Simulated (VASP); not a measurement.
# Moments of LaCo2P2 against U, part 2 of 2

Aim: follow the moments of LaCo2P2 as U grows. The starting structure is a computed structure from the Materials Project. The reference starts from ferromagnetic moments.

VASP 6.6.1.

Results so far: PBEsol 0.48 μB on Co; PBEsol+U (Co d 1 eV) 0.56 μB on Co.

## 4. Run with PBEsol+U (Co d 2 eV) (continued)

Level of this step: PBEsol, DFT+U (Co d 2 eV), spin-polarised from a ferromagnetic start; plane waves and PAW (La, Co, P) (VASP).

From OUTCAR (step 4):

```text
  Total       -2.4080128     -2.4080128     -2.8843281     -0.0000000      0.0000000      0.0000000
  in kB      -48.5061295    -48.5061295    -58.1008494     -0.0000000      0.0000000      0.0000000
  external PRESSURE =     -51.7043694 kB  Pullay stress =       0.0000000 kB

 POSITION                                       TOTAL-FORCE (eV/Angst)
 -----------------------------------------------------------------------------------
      0.00000      0.00000      0.00000         0.000000     -0.000000      0.000000
      0.00000      1.90019     -2.75353        -0.000000     -0.000000     -0.000000
     -1.90019      0.00000     -2.75353         0.000000      0.000000      0.000000
      0.00000      0.00000     -3.85878        -0.000000      0.000000      0.060944
     -1.90019      1.90019     -1.64827         0.000000     -0.000000     -0.060944
 -----------------------------------------------------------------------------------
    total drift:                               -0.000000      0.000000     -0.000000

  FREE ENERGIE OF THE ION-ELECTRON SYSTEM (eV)
  ---------------------------------------------------
  free  energy   TOTEN  =       -34.2322913442 eV

  energy  without entropy=      -34.2323421477  energy(sigma->0) =      -34.23230828

 magnetization (x)
# of ion       s       p       d       f       tot
--------------------------------------------------
    1       -0.001   0.000   0.006  -0.004   0.001
    2        0.008  -0.007   0.643   0.000   0.644
    3        0.008  -0.007   0.643   0.000   0.644
    4        0.002   0.005   0.000   0.000   0.007
    5        0.002   0.005   0.000   0.000   0.007
--------------------------------------------------
tot          0.019  -0.004   1.293  -0.004   1.304

[... 2 parts as in an earlier step ...]

[... 1 further part left out ...]
[key lines of the parts left out:]
E-fermi :   9.8277
```

PBEsol+U (Co d 2 eV): the moments inside the Co spheres have a mean size of 0.64 μB, and the cell carries 1.26 μB, with no gap.

## 5. Run with PBEsol+U (Co d 4 eV)

Against step 2 the input has LDAU = .TRUE., LDAUTYPE = 2, LDAUL = -1 2 -1, LDAUU = 0 4 0, LDAUJ = 0 0 0 and LDAUPRINT = 1.

INCAR reads:

```
SYSTEM = LaCo2P2
PREC = Accurate
ENCUT = 400
EDIFF = 1E-07
NELM = 200
ISMEAR = 1
SIGMA = 0.15
LREAL = .FALSE.
ALGO = Normal
GGA = PS
NBANDS = 31
ISPIN = 2
MAGMOM = 0 2.4 2.4 0 0
LDAU = .TRUE.
LDAUTYPE = 2
LDAUL = -1 2 -1
LDAUU = 0 4 0
LDAUJ = 0 0 0
LDAUPRINT = 1
LASPH = .TRUE.
LMAXMIX = 6
AMIX = 0.2
BMIX = 1E-04
AMIX_MAG = 0.8
BMIX_MAG = 1E-04
LORBIT = 11
LWAVE = .FALSE.
LCHARG = .FALSE.
KPAR = 8
```

POSCAR reads:

```
LaCo2P2
1.0
   -3.8003786470      0.0000000000      0.0000000000
    0.0000000000      3.8003786470      0.0000000000
    1.9001893235     -1.9001893235     -5.5070500327
La Co P
1 2 2
Direct
    0.0000000000      0.0000000000      0.0000000000
    0.2500000000      0.7500000000      0.5000000000
    0.7500000000      0.2500000000      0.5000000000
    0.3503490900      0.3503490900      0.7006981800
    0.6496509100      0.6496509100      0.2993018200
```

KPOINTS reads:

```
Automatic mesh
0
Gamma
8 8 8
0 0 0
```

The projector-augmented-wave data sets are La, Co and P (PBE family, release 64).

Launch:

```sh
$ mpirun -np 8 vasp_std
```

What it wrote:

```text
[... set-up lines as in an earlier step ...]
 entering main loop
       N       E                     dE             d eps       ncg     rms          rms(c)
DAV:   1     0.269467441951E+03    0.26947E+03   -0.12578E+04  7804   0.141E+03
DAV:   2     0.496263075475E+01   -0.26450E+03   -0.23858E+03  7531   0.275E+02
DAV:   3    -0.310663770213E+02   -0.36029E+02   -0.33610E+02  8780   0.119E+02
DAV:   4    -0.339160562622E+02   -0.28497E+01   -0.28055E+01 12794   0.320E+01
[...]
DAV:  19    -0.309474183854E+02   -0.24030E-05   -0.97934E-06 13079   0.198E-02    0.622E-03
DAV:  20    -0.309474188458E+02   -0.46045E-06   -0.25591E-06 12980   0.129E-02    0.295E-03
DAV:  21    -0.309474189433E+02   -0.97404E-07   -0.60319E-07 10128   0.521E-03
   1 F= -.30947419E+02 E0= -.30946908E+02  d E =-.153149E-02  mag=     1.4991
```

Elapsed: 47 s, on 8 MPI ranks of AMD EPYC 9R45, shared host; peak memory 2.7 GiB.

OUTCAR, selected parts (step 5):

```text
  Total       -2.3028589     -2.3028589     -4.4427055      0.0000000      0.0000000     -0.0000000
  in kB      -46.3879473    -46.3879473    -89.4922331      0.0000000      0.0000000     -0.0000000
  external PRESSURE =     -60.7560426 kB  Pullay stress =       0.0000000 kB

 POSITION                                       TOTAL-FORCE (eV/Angst)
 -----------------------------------------------------------------------------------
      0.00000      0.00000      0.00000        -0.000000      0.000000     -0.000000
      0.00000      1.90019     -2.75353        -0.000000     -0.000000     -0.000000
     -1.90019      0.00000     -2.75353         0.000000     -0.000000     -0.000000
      0.00000      0.00000     -3.85878        -0.000000      0.000000      0.372063
     -1.90019      1.90019     -1.64827        -0.000000      0.000000     -0.372063
 -----------------------------------------------------------------------------------
    total drift:                               -0.000000      0.000000     -0.000000

  FREE ENERGIE OF THE ION-ELECTRON SYSTEM (eV)
  ---------------------------------------------------
  free  energy   TOTEN  =       -30.9474189433 eV

  energy  without entropy=      -30.9458874578  energy(sigma->0) =      -30.94690845

 magnetization (x)
# of ion       s       p       d       f       tot
--------------------------------------------------
    1       -0.002  -0.000   0.005  -0.008  -0.005
    2        0.007  -0.014   0.810   0.000   0.803
    3        0.007  -0.014   0.810   0.000   0.803
    4        0.003  -0.003   0.000   0.000   0.000
    5        0.003  -0.003   0.000   0.000   0.000
--------------------------------------------------
tot          0.018  -0.033   1.625  -0.008   1.603

[... 2 parts as in an earlier step ...]

[... 1 further part left out ...]
[key lines of the parts left out:]
E-fermi :   9.6822
```

PBEsol+U (Co d 4 eV): the moments inside the Co spheres have a mean size of 0.80 μB, and the cell carries 1.50 μB, with no gap.

## 6. All runs side by side

```
                 run  mean size of the moment on Co (μB)  cell (μB)  gap on the mesh (eV)  core minutes
              PBEsol                                0.48       0.96                  none          6.27
PBEsol+U (Co d 1 eV)                                0.56       1.11                  none           5.6
PBEsol+U (Co d 2 eV)                                0.64       1.26                  none           6.8
PBEsol+U (Co d 4 eV)                                 0.8        1.5                  none          6.27
```

Core minutes are wall time times ranks of the run shown, on a shared host.

## 7. Summary of results

| Item | Value |
| --- | --- |
| mean size of the moment on Co, PBEsol | 0.48 μB |
| mean size of the moment on Co, PBEsol+U (Co d 1 eV) | 0.56 μB |
| mean size of the moment on Co, PBEsol+U (Co d 2 eV) | 0.64 μB |
| mean size of the moment on Co, PBEsol+U (Co d 4 eV) | 0.80 μB |

**Reading.** In order of rising U the Co moment is 0.48, 0.56, 0.64, 0.80 μB, and no run opens a gap in this ferromagnetic order. DFT+U can end in one of several states, and no search among them was made. Orbital moments aren't included. Moments are counted inside the PAW spheres, so the part between the atoms is missing from them. The magnetic order was set by hand and not searched for; longer or canted orders weren't tried. Further runs on this material are not shown.

[Lines on the potential files, build, host, timing and source positions are cut from VASP's logs without a mark.]

[Logs are printed without paths, hosts, clocks, repeated set-up lines and the standing remarks that a program may print on its own settings, such as how far it seeks lower states.]

[Hosts, paths, dates, database ids (printed as entryN), source tags and the programs' standing remarks are cut or masked in the printed files.]
